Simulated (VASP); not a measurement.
# Pd (Fm-3m) in VASP: further runs, part 2 of 2

VASP 6.6.1. The steps go on from the part before.

**3. Relaxation of cell and atoms, LDA, non-collinear spin, zero start, spin-orbit coupling**

This run uses another cell than the first one, of 14.75 Å³/atom.

Input file INCAR:

```
SYSTEM = Pd
PREC = Accurate ; ENCUT = 600
EDIFF = 1E-6 ; ISMEAR = 0
SIGMA = 0.1 ; LREAL = .False.
LASPH = .True. ; NELM = 150
ALGO = Fast ; ISIF = 3
LWAVE = .False. ; LCHARG = .False.
LNONCOLLINEAR = .True. ; MAGMOM = 0 0 0
LORBIT = 11 ; LSORBIT = .True.
GGA_COMPAT = .False. ; LORBMOM = .True.
LMAXMIX = 4 ; GGA = CA
IBRION = 2 ; NSW = 70
EDIFFG = -0.01
```

Input file KPOINTS:

```
Automatic mesh
0
Gamma
  14 14 14
  0 0 0
```

Input file POSCAR:

```
Pd
1.0
    0.0000000000      1.9465000000      1.9465000000
    1.9465000000      0.0000000000      1.9465000000
    1.9465000000      1.9465000000      0.0000000000
Pd
1
Direct
    0.0000000000      0.0000000000      0.0000000000
```

Potentials or basis: VASP PAW LDA potentials, release 64 (Pd).

Started as:

```bash
> cat potpaw_LDA.64/Pd/POTCAR > POTCAR
> mpirun -np 1 vasp_ncl > vasp.out
```

OUTCAR:

```text
SYSTEM = Pd
   PREC = Accurate
   ENCUT = 600
   EDIFF = 1E-6
   ISMEAR = 0
   LREAL = .False.
   LASPH = .True.
   NELM = 150
   ISIF = 3
   LNONCOLLINEAR = .True.
   LORBIT = 11
   LSORBIT = .True.
   GGA = CA
   IBRION = 2
   NSW = 70
   EDIFFG = -0.01

 ion  position               nearest neighbor table
   1  0.000  0.000  0.000-

  LATTYP: Found a face centered cubic cell.
 ALAT       =     3.8930000000

  Lattice vectors:

 A1 = (   0.0000000000,   1.9465000000,   1.9465000000)
 A2 = (   1.9465000000,   0.0000000000,   1.9465000000)
 A3 = (   1.9465000000,   1.9465000000,   0.0000000000)

Analysis of symmetry for initial positions (statically):
=====================================================================
 Subroutine PRICEL returns:
 Original cell was already a primitive cell.

 Routine SETGRP: Setting up the symmetry group for a
 face centered cubic supercell.

 Subroutine GETGRP returns: Found 48 space group operations
 (whereof 48 operations were pure point group operations)
 out of a pool of 48 trial point group operations.

The static configuration has the point symmetry O_h .

Analysis of symmetry for dynamics (positions and initial velocities):
=====================================================================
 Subroutine PRICEL returns:
 Original cell was already a primitive cell.

 Routine SETGRP: Setting up the symmetry group for a
 face centered cubic supercell.

 Subroutine GETGRP returns: Found 48 space group operations
 (whereof 48 operations were pure point group operations)
 out of a pool of 48 trial point group operations.

The dynamic configuration has the point symmetry O_h .

Analysis of structural, dynamic, and magnetic symmetry:
=====================================================================
 Subroutine PRICEL returns:
 Original cell was already a primitive cell.

 Routine SETGRP: Setting up the symmetry group for a
 face centered cubic supercell.

 Subroutine GETGRP returns: Found 48 space group operations
 (whereof 48 operations were pure point group operations)
 out of a pool of 48 trial point group operations.

The overall configuration has the point symmetry O_h .

 Subroutine INISYM returns: Found 48 space group operations
 (whereof 48 operations are pure point group operations),
 and found     1 'primitive' translations

----------------------------------------------------------------------------------------

                                     Primitive cell

  volume of cell :      14.7500

  direct lattice vectors                    reciprocal lattice vectors
     0.000000000  1.946500000  1.946500000    -0.256871307  0.256871307  0.256871307
     1.946500000  0.000000000  1.946500000     0.256871307 -0.256871307  0.256871307
     1.946500000  1.946500000  0.000000000     0.256871307  0.256871307 -0.256871307

  length of vectors
     2.752766699  2.752766699  2.752766699     0.444914156  0.444914156  0.444914156

  position of ions in fractional coordinates (direct lattice)
     0.000000000  0.000000000  0.000000000

  ion indices of the primitive-cell ions
   primitive index   ion index
                 1           1

----------------------------------------------------------------------------------------

 KPOINTS: Automatic mesh

Automatic generation of k-mesh.
 Grid dimensions read from file:
[... 87 lines left out ...]
  Fermi-wavevector in a.u.,A,eV,Ry     =   1.438171  2.717748 28.141404  2.068335
  Thomas-Fermi vector in A             =   2.557167
   LORBIT       =     11    0 simple, 1 ext, 2 COOP (PROOUT), +10 PAW based schemes
   GGA     = CA    functional components
   LHFCALC =     F    Hartree Fock is set to
   AEXX    =    0.0000 exact exchange contribution
   IVDW    =     0    specifies the selected vdW correction
   LEPSILON=     F    determine dielectric tensor
   LRPA    =     F    only Hartree local field effects (RPA)
 conjugate gradient relaxation of ions
 RMM-DIIS sequential band-by-band and
 Gauss-broadening in eV      SIGMA  =   0.10
  energy-cutoff  :      600.00
  volume of cell :       14.75
 maximum number of plane-waves:      1062
 NGX is ok and might be reduce to    24
   NGX = 11   NGY = 11   NGZ = 11

--------------------------------------- Ionic step        1  -------------------------------------------

 number of electron      10.0000000 magnetization       0.0000000      0.0000000      0.0000000

 number of electron       9.9999999 magnetization      -0.0000000      0.0000000     -0.0000000

 number of electron       9.9999999 magnetization      -0.0000000      0.0000000      0.0000000

 number of electron       9.9999999 magnetization      -0.0000000     -0.0000000     -0.0000000

 number of electron       9.9999999 magnetization       0.0000000      0.0000000      0.0000000

 Free energy of the ion-electron system (eV)
  ---------------------------------------------------
  ext. energy  EPLUGINS =         0.00000000
  ---------------------------------------------------
  free energy    TOTEN  =        -6.52021914 eV

  energy without entropy =       -6.50539344  energy(sigma->0) =       -6.51280629

 E-fermi :   9.6072     XC(G=0): -13.5177

 val. band max:        9.6050224102   @ k =  -0.4286   0.3571   0.0000
 cond. band min:       9.6142830563   @ k =   0.5000   0.1429   0.0000
 fundamental gap:      0.0092606462
 Fermi energy:         9.6072449625

 k-point     1 :       0.0000    0.0000    0.0000
  band No.  band energies     occupation
      1       2.3548      1.00000
      2       2.3548      1.00000
      3       6.5937      1.00000
      4       6.5937      1.00000
      5       6.5937      1.00000
      6       6.5937      1.00000
[... 605 lines left out ...]
 number of electron      10.0000002 magnetization       0.0000000     -0.0000000     -0.0000000

 number of electron      10.0000002 magnetization      -0.0000000      0.0000000      0.0000000

 Free energy of the ion-electron system (eV)
  ---------------------------------------------------
  ext. energy  EPLUGINS =         0.00000000
  ---------------------------------------------------
  free energy    TOTEN  =        -6.53468691 eV

  energy without entropy =       -6.52027627  energy(sigma->0) =       -6.52748159

 E-fermi :  10.2878     XC(G=0): -13.7579

 val. band max:       10.2810106870   @ k =   0.4286   0.2143   0.0000
 cond. band min:      10.2894013178   @ k =  -0.4286   0.3571   0.0000
 fundamental gap:      0.0083906308
 Fermi energy:        10.2877843948

 k-point     1 :       0.0000    0.0000    0.0000
  band No.  band energies     occupation
      1       2.7306      1.00000
      2       2.7306      1.00000
      3       7.0930      1.00000
      4       7.0930      1.00000
      5       7.0930      1.00000
      6       7.0930      1.00000
[... 523 lines left out ...]
  FREE ENERGIE OF THE ION-ELECTRON SYSTEM (eV)
  ---------------------------------------------------
  free  energy   TOTEN  =        -6.5346869056 eV

  energy  without entropy=       -6.5202762654  energy(sigma->0) =       -6.52748159

 reached required accuracy - stopping structural energy minimisation

 orbital moment (x)

 # of ion     p       d       tot
 ----------------------------------------
  1        -0.000  -0.000  -0.000
 ----------------------------------------
           -0.000  -0.000  -0.000

 orbital moment (y)

 # of ion     p       d       tot
 ----------------------------------------
  1         0.000   0.000   0.000
 ----------------------------------------
            0.000   0.000   0.000

 orbital moment (z)

 # of ion     p       d       tot
 ----------------------------------------
  1         0.000  -0.000  -0.000
 ----------------------------------------
            0.000  -0.000  -0.000

 Spin-Orbit-Coupling matrix elements

 Ion:    1  E_soc:     -0.0884814
 l=   1
     0.0000000    -0.0028275    -0.0028275
    -0.0028275     0.0000000    -0.0028275
    -0.0028275    -0.0028275     0.0000000
 l=   2
     0.0000000    -0.0023649     0.0000000    -0.0023649    -0.0095545
    -0.0023649     0.0000000    -0.0071659    -0.0023649    -0.0023886
     0.0000000    -0.0071659     0.0000000    -0.0071659     0.0000000
    -0.0023649    -0.0023649    -0.0071659     0.0000000    -0.0023886
    -0.0095545    -0.0023886     0.0000000    -0.0023886     0.0000000
 l=   3
     0.0000000     0.0000000     0.0000000     0.0000000     0.0000000     0.0000000     0.0000000
     0.0000000     0.0000000     0.0000000     0.0000000     0.0000000     0.0000000     0.0000000
     0.0000000     0.0000000     0.0000000     0.0000000     0.0000000     0.0000000     0.0000000
     0.0000000     0.0000000     0.0000000     0.0000000     0.0000000     0.0000000     0.0000000
     0.0000000     0.0000000     0.0000000     0.0000000     0.0000000     0.0000000     0.0000000
     0.0000000     0.0000000     0.0000000     0.0000000     0.0000000     0.0000000     0.0000000
     0.0000000     0.0000000     0.0000000     0.0000000     0.0000000     0.0000000     0.0000000

 total charge

# of ion       s       p       d       tot
------------------------------------------
    1        0.513   0.529   8.483   9.526

 magnetization (x)

# of ion       s       p       d       tot
------------------------------------------
    1       -0.000   0.000   0.000  -0.000

 magnetization (y)

# of ion       s       p       d       tot
------------------------------------------
    1       -0.000   0.000   0.000  -0.000

 magnetization (z)

# of ion       s       p       d       tot
------------------------------------------
    1       -0.000   0.000  -0.000  -0.000
```

CONTCAR:

```text
Pd
   1.00000000000000
     0.0000000000000000    1.9213511098758598    1.9213511098758598
     1.9213511098758598    0.0000000000000000    1.9213511098758598
     1.9213511098758598    1.9213511098758598    0.0000000000000000
  Pd
     1
Direct
     0.0000000000000000    0.0000000000000000    1.0000000000000000

  0.00000000E+00  0.00000000E+00  0.00000000E+00
```

Run time: 4.6 min. Hardware: 1 thread of Intel Xeon 8259CL, shared host; peak memory 0.22 GiB.

What came out:

```
Free energy                                           : -6.5347 eV
Relaxed volume                                        : 14.19 Å³/atom
Relaxed cell                                          : a = 2.717 Å, b = 2.717 Å, c = 2.717 Å, α = 60.00°, β = 60.00°, γ = 60.00°
Space group after relaxing (to 0.1 Å)                 : Fm-3m (No. 225)
Energy gained by relaxing                             : 14.5 meV/atom
Ionic steps                                           : 4
Pressure after relaxing                               : 0.0 GPa
Net moment                                            : 0.00 μB per cell
Valence electrons inside the program's atomic spheres : Pd 9.53
```

The path:
```tsv
step	energy change (eV)	largest force (eV/Å)	pressure (GPa)	volume (Å³)
1	0.0000	0.0000	-7.89	14.75
2	0.0351	0.0000	18.30	13.25
3	-0.0145	0.0000	-0.19	14.20
4	-0.0145	0.0000	-0.01	14.19
```

Final structure:
```xyz
1
Lattice="0.0000 1.9214 1.9214 1.9214 0.0000 1.9214 1.9214 1.9214 0.0000" Properties=species:S:1:pos:R:3 pbc="T T T"
Pd    1.9214    1.9214    0.0000
```

Moments on the atoms (μB; x, y, z):
```
Pd  0.00 0.00 0.00
```

LDA usually gives volumes a few per cent too small. Zero-point motion and thermal expansion aren't in these numbers.
